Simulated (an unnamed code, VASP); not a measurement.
# CsCl in two plane-wave programs, part 2 of 2

One calculation is typed for both programs; each brings its own data sets. How far apart do they land? The cell is taken from a series of runs on this material, whose earlier steps may have relaxed, scaled, displaced or heated it; both programs get it as it stands.

VASP 6.6.1 and the unnamed code.

So far: Starting point; the unnamed code: single point, PBEsol, spin-orbit coupling.

## Step 3: VASP: single point, PBEsol, spin-orbit coupling

Level of this step: VASP Kohn-Sham DFT of a periodic cell, PBEsol, spin-orbit coupling, VASP PAW PBE potentials, recommended; plane waves and PAW (Cs_sv, Cl) (VASP).

The same cell, functional and mesh now go to VASP, with its own data sets.

Lines of VASP's logs that name or quote its potential files are left out.

The input, INCAR:

```
PREC = Accurate
ENCUT = 520
EDIFF = 1E-6
ISMEAR = 0
SIGMA = 0.01
LREAL = F
LASPH = T
NELM = 150
ALGO = Normal
ISIF = 2
LWAVE = F
LCHARG = F
MAGMOM = 0 0 0 0 0 0
LORBIT = 11
LSORBIT = T
GGA_COMPAT = F
LORBMOM = T
GGA = PS
NBANDS = 28
```

The input, POSCAR:

```
CsCl
1.0
    4.1230000000      0.0000000000      0.0000000000
    0.0000000000      4.1230000000      0.0000000000
    0.0000000000      0.0000000000      4.1230000000
Cs Cl
1 1
Direct
    0.0000000000      0.0000000000      0.0000000000
    0.5000000000      0.5000000000      0.5000000000
```

The input, KPOINTS:

```
Automatic mesh
0
Gamma
  6 6 6
```

PAW data sets: Cs_sv and Cl (PBE family, release 64).

Command:

```sh
$ mpirun -np 1 vasp_ncl > vasp.out
```

Numbers of over 12 decimals in the logs are rounded to 6 here.

Output:

```text
[banner, memory and clock lines left out]
POSCAR found type information on POSCAR CsCl
 POSCAR found :  2 types and       2 ions
|                                                                             |
|                                                                             |
|     You enforced a specific xc type in the INCAR file but a different       |
|     [... a line on the potential file left out ...]
|     I HOPE YOU KNOW WHAT YOU ARE DOING!                                     |
|                                                                             |

 LDA part: xc-table for (Slater+PW92), standard interpolation
 POSCAR, INCAR and KPOINTS ok, starting setup
 FFT: planning ... GRIDC
 FFT: planning ... GRID_SOFT
 FFT: planning ... GRID
 WAVECAR not read
 entering main loop
N       E                     dE             d eps       ncg     rms          rms(c)
DAV:   1     0.100361700084E+03    0.10036E+03   -0.65885E+03  1120   0.976E+02
DAV:   2     0.146278191825E+01   -0.98899E+02   -0.93401E+02  1588   0.178E+02
DAV:   3    -0.726394755730E+01   -0.87267E+01   -0.86826E+01  1432   0.577E+01
DAV:   4    -0.736678580482E+01   -0.10284E+00   -0.10278E+00  1304   0.745E+00
DAV:   5    -0.736801543961E+01   -0.12296E-02   -0.12295E-02  1348   0.844E-01    0.215E+00
DAV:   6    -0.704719008213E+01    0.32083E+00   -0.35209E-01  1304   0.370E+00    0.144E+00
DAV:   7    -0.700663705415E+01    0.40553E-01   -0.14188E-01  1328   0.210E+00    0.996E-01
DAV:   8    -0.700496686681E+01    0.16702E-02   -0.12096E-02  1332   0.679E-01    0.522E-01
DAV:   9    -0.700487391556E+01    0.92951E-04   -0.11152E-03  1360   0.276E-01    0.159E-01
DAV:  10    -0.700497032008E+01   -0.96405E-04   -0.10283E-03  1364   0.167E-01    0.590E-02
DAV:  11    -0.700502031896E+01   -0.49999E-04   -0.22903E-04  1240   0.105E-01    0.719E-03
DAV:  12    -0.700502126373E+01   -0.94476E-06   -0.10387E-05  1224   0.228E-02    0.770E-03
DAV:  13    -0.700502150432E+01   -0.24059E-06   -0.23063E-06  1232   0.948E-03
   1 F= -.70050215E+01 E0= -.70050215E+01  d E =-.300287E-13  mag=     0.0000     0.0000    -0.0000
```

From OUTCAR (step 3):

```text
 ion  position               nearest neighbor table
   1  0.000  0.000  0.000-
   2  0.500  0.500  0.500-

The overall configuration has the point symmetry O_h .

----------------------------------------------------------------------------------------

  volume of cell :      70.0874

  direct lattice vectors                    reciprocal lattice vectors
     4.123000000  0.000000000  0.000000000     0.242541838  0.000000000  0.000000000
     0.000000000  4.123000000  0.000000000     0.000000000  0.242541838  0.000000000
     0.000000000  0.000000000  4.123000000     0.000000000  0.000000000  0.242541838

 Following reciprocal coordinates:
            Coordinates               Weight
  0.000000  0.000000  0.000000      1.000000
  0.166667  0.000000  0.000000      6.000000
  0.333333  0.000000  0.000000      6.000000
  0.500000  0.000000  0.000000      3.000000
  0.166667  0.166667  0.000000     12.000000
  0.333333  0.166667  0.000000     24.000000
  0.500000  0.166667  0.000000     12.000000
  0.333333  0.333333  0.000000     12.000000
  0.500000  0.333333  0.000000     12.000000
  0.500000  0.500000  0.000000      3.000000
  0.166667  0.166667  0.166667      8.000000
  0.333333  0.166667  0.166667     24.000000
  0.500000  0.166667  0.166667     12.000000
  0.333333  0.333333  0.166667     24.000000
  0.500000  0.333333  0.166667     24.000000
  0.500000  0.500000  0.166667      6.000000
  0.333333  0.333333  0.333333      8.000000
  0.500000  0.333333  0.333333     12.000000
  0.500000  0.500000  0.333333      6.000000
  0.500000  0.500000  0.500000      1.000000
[...]
16      -0.9339      1.00000
     17       6.8420      0.00000
     18       6.8420      0.00000
     19       7.7791      0.00000
     20       7.7791      0.00000
     21       7.8198      0.00000
     22       7.8198      0.00000
     23       8.3485      0.00000
     24       8.3485      0.00000
     25       8.5486      0.00000
     26       8.5486      0.00000
     27       8.6268      0.00000
     28       8.6268      0.00000

 k-point    18 :       0.5000    0.3333    0.3333
  band No.  band energies     occupation
      1     -19.5952      1.00000
      2     -19.5952      1.00000
      3     -12.4400      1.00000
      4     -12.4400      1.00000
      5      -7.7611      1.00000
      6      -7.7611      1.00000
      7      -6.3656      1.00000
      8      -6.3656      1.00000
      9      -6.2033      1.00000
     10      -6.2033      1.00000
     11      -1.3598      1.00000
     12      -1.3598      1.00000
     13      -1.2563      1.00000
     14      -1.2563      1.00000
     15      -1.0218      1.00000
     16      -1.0218      1.00000
     17       6.9262      0.00000
     18       6.9262      0.00000
     19       7.4735      0.00000
     20       7.4735      0.00000
     21       7.9145      0.00000
     22       7.9145      0.00000
     23       8.3597      0.00000
     24       8.3597      0.00000
     25       8.8854      0.00000
     26       8.8854      0.00000
     27      10.2644      0.00000
     28      10.2644      0.00000

 k-point    19 :       0.5000    0.5000    0.3333
  band No.  band energies     occupation
      1     -19.5780      1.00000
      2     -19.5780      1.00000
      3     -12.4151      1.00000
      4     -12.4151      1.00000
      5      -7.7944      1.00000
      6      -7.7944      1.00000
      7      -6.4117      1.00000
      8      -6.4117      1.00000
      9      -6.2234      1.00000
     10      -6.2234      1.00000
     11      -1.4064      1.00000
     12      -1.4064      1.00000
     13      -1.3552      1.00000
     14      -1.3552      1.00000
     15      -1.2948      1.00000
     16      -1.2948      1.00000
     17       7.3238      0.00000
     18       7.3238      0.00000
     19       7.7676      0.00000
     20       7.7676      0.00000
     21       7.8116      0.00000
     22       7.8116      0.00000
     23       8.1928      0.00000
     24       8.1928      0.00000
     25      10.1752      0.00000
     26      10.1752      0.00000
     27      10.5496      0.00000
     28      10.5496      0.00000

 k-point    20 :       0.5000    0.5000    0.5000
  band No.  band energies     occupation
      1     -19.5611      1.00000
      2     -19.5611      1.00000
      3     -12.3940      1.00000
      4     -12.3940      1.00000
      5      -7.8064      1.00000
      6      -7.8064      1.00000
      7      -6.3333      1.00000
      8      -6.3333      1.00000
      9      -6.3333      1.00000
     10      -6.3333      1.00000
     11      -1.6046      1.00000
     12      -1.6046      1.00000
     13      -1.5156      1.00000
     14      -1.5156      1.00000
     15      -1.5156      1.00000
     16      -1.5156      1.00000
     17       7.9977      0.00000
     18       7.9977      0.00000
     19       7.9977      0.00000
     20       7.9977      0.00000
     21       7.9989      0.00000
     22       7.9989      0.00000
     23       9.5319      0.00000
     24       9.5319      0.00000
     25      10.1638      0.00000
     26      10.1638      0.00000
     27      10.1638      0.00000
     28      10.1638      0.00000

------------------------ aborting loop because EDIFF is reached ----------------------------------------

  FORCE on cell =-STRESS in cart. coord.  units (eV):
  Direction    XX          YY          ZZ          XY          YZ          ZX
  --------------------------------------------------------------------------------------
  augment   -33.92444   -33.92444   -33.92444    -0.00000     0.00000    -0.00000
  -------------------------------------------------------------------------------------
  Total       -0.2795694     -0.2795694     -0.2795694     -0.0000000     -0.0000000      0.0000000
  in kB       -6.3908726     -6.3908726     -6.3908726     -0.0000000     -0.0000000      0.0000000
  external PRESSURE =      -6.3908726 kB  Pullay stress =       0.0000000 kB

 VOLUME and BASIS-vectors are now :
 -----------------------------------------------------------------------------
  energy-cutoff  :      520.00
  volume of cell :       70.09
      direct lattice vectors                 reciprocal lattice vectors
     4.123000000  0.000000000  0.000000000     0.242541838  0.000000000  0.000000000
     0.000000000  4.123000000  0.000000000     0.000000000  0.242541838  0.000000000
     0.000000000  0.000000000  4.123000000     0.000000000  0.000000000  0.242541838

 POSITION                                       TOTAL-FORCE (eV/Angst)
 -----------------------------------------------------------------------------------
      0.00000      0.00000      0.00000         0.000000      0.000000      0.000000
      2.06150      2.06150      2.06150         0.000000      0.000000      0.000000
 -----------------------------------------------------------------------------------
    total drift:                                0.000000     -0.000000     -0.000000

  FREE ENERGIE OF THE ION-ELECTRON SYSTEM (eV)
  ---------------------------------------------------
  free  energy   TOTEN  =        -7.0050215043 eV

  energy  without entropy=       -7.0050215043  energy(sigma->0) =       -7.00502150

 orbital moment (x)

 # of ion     p       d       tot
 ----------------------------------------
  1         0.000   0.000   0.000
  2         0.000   0.000   0.000
 ----------------------------------------
            0.000   0.000   0.000

 orbital moment (y)

 # of ion     p       d       tot
 ----------------------------------------
  1        -0.000   0.000   0.000
  2         0.000   0.000   0.000
 ----------------------------------------
           -0.000   0.000   0.000

 orbital moment (z)

 Spin-Orbit-Coupling matrix elements

 Ion:    1  E_soc:     -0.3270211
 l=   1
     0.0000000    -0.0544813    -0.0544813
    -0.0544813     0.0000000    -0.0544813
    -0.0544813    -0.0544813     0.0000000
 l=   2
     0.0000000    -0.0000081     0.0000000    -0.0000081    -0.0000141
    -0.0000081     0.0000000    -0.0000106    -0.0000081    -0.0000035
     0.0000000    -0.0000106     0.0000000    -0.0000106     0.0000000
    -0.0000081    -0.0000081    -0.0000106     0.0000000    -0.0000035
    -0.0000141    -0.0000035     0.0000000    -0.0000035     0.0000000
 l=   3
     0.0000000     0.0000000     0.0000000     0.0000000     0.0000000     0.0000000     0.0000000
     0.0000000     0.0000000     0.0000000     0.0000000     0.0000000     0.0000000     0.0000000
     0.0000000     0.0000000     0.0000000     0.0000000     0.0000000     0.0000000     0.0000000
     0.0000000     0.0000000     0.0000000     0.0000000     0.0000000     0.0000000     0.0000000
     0.0000000     0.0000000     0.0000000     0.0000000     0.0000000     0.0000000     0.0000000
     0.0000000     0.0000000     0.0000000     0.0000000     0.0000000     0.0000000     0.0000000
     0.0000000     0.0000000     0.0000000     0.0000000     0.0000000     0.0000000     0.0000000

 Ion:    2  E_soc:     -0.0032321
 l=   1
     0.0000000    -0.0005387    -0.0005387
    -0.0005387     0.0000000    -0.0005387
    -0.0005387    -0.0005387     0.0000000
 l=   2
     0.0000000     0.0000000     0.0000000     0.0000000     0.0000000
     0.0000000     0.0000000     0.0000000     0.0000000     0.0000000
     0.0000000     0.0000000     0.0000000     0.0000000     0.0000000
     0.0000000     0.0000000     0.0000000     0.0000000     0.0000000
     0.0000000     0.0000000     0.0000000     0.0000000     0.0000000
 l=   3
     0.0000000     0.0000000     0.0000000     0.0000000     0.0000000     0.0000000     0.0000000
     0.0000000     0.0000000     0.0000000     0.0000000     0.0000000     0.0000000     0.0000000
     0.0000000     0.0000000     0.0000000     0.0000000     0.0000000     0.0000000     0.0000000
     0.0000000     0.0000000     0.0000000     0.0000000     0.0000000     0.0000000     0.0000000
     0.0000000     0.0000000     0.0000000     0.0000000     0.0000000     0.0000000     0.0000000
     0.0000000     0.0000000     0.0000000     0.0000000     0.0000000     0.0000000     0.0000000
     0.0000000     0.0000000     0.0000000     0.0000000     0.0000000     0.0000000     0.0000000

 total charge
# of ion       s       p       d       tot
------------------------------------------
    1        1.845   4.690   0.031   6.567
    2        1.581   3.517   0.000   5.098
--------------------------------------------------
tot          3.426   8.207   0.031  11.665

 magnetization (x)
# of ion       s       p       d       tot
------------------------------------------
    1        0.000   0.000   0.000   0.000
    2        0.000   0.000   0.000   0.000
--------------------------------------------------
tot          0.000   0.000   0.000   0.000

 magnetization (y)
# of ion       s       p       d       tot
------------------------------------------
    1        0.000  -0.000  -0.000  -0.000
    2        0.000   0.000   0.000   0.000
--------------------------------------------------
tot          0.000  -0.000  -0.000  -0.000

 magnetization (z)
# of ion       s       p       d       tot
------------------------------------------
    1       -0.000  -0.000  -0.000  -0.000
    2       -0.000   0.000   0.000  -0.000
--------------------------------------------------
tot         -0.000  -0.000  -0.000  -0.000
```

The run ends at a pressure of -0.64 GPa.

## Step 4: Differences

Known differences besides the potentials themselves: spin-orbit coupling enters by fully relativistic files in the unnamed code and inside the spheres in VASP; fixed occupations in the unnamed code, narrow Gaussian smearing in VASP; the cutoff is 420 eV in the unnamed code and 520 eV in VASP; the unnamed code makes its cores anew for this functional, VASP keeps those of its PBE data sets. Total energies have different zeros and are not compared.

Both answers:

| quantity | unnamed code | VASP | difference |
| --- | --- | --- | --- |
| gap on the k mesh (eV) | 4.992 | 4.976 | +0.017 |

A gap on the mesh is an upper bound, since the band edges may lie between its points.

## Step 5: Results

| Quantity | Value |
| --- | --- |
| difference in gap on the k mesh (single point, PBEsol, spin-orbit coupling) | 0.017 eV |

The difference in gap on the k mesh is 0.017 eV (single point, PBEsol, spin-orbit coupling), within the 0.08 eV picked in this series as the mark of a large difference. How closely two codes agree says nothing of how well the functional describes the real material.

[Lines on the potential files, build, host, timing and source positions are cut from VASP's logs without a mark.]

[Logs are printed without paths, hosts, clocks, repeated set-up lines and the standing remarks that a program may print on its own settings, such as how far it seeks lower states.]

[Hosts, paths, dates, database ids (printed as entryN), source tags and the programs' standing remarks are cut or masked in the printed files.]

[VASP runs that did not converge can be left out without a line of their own.]
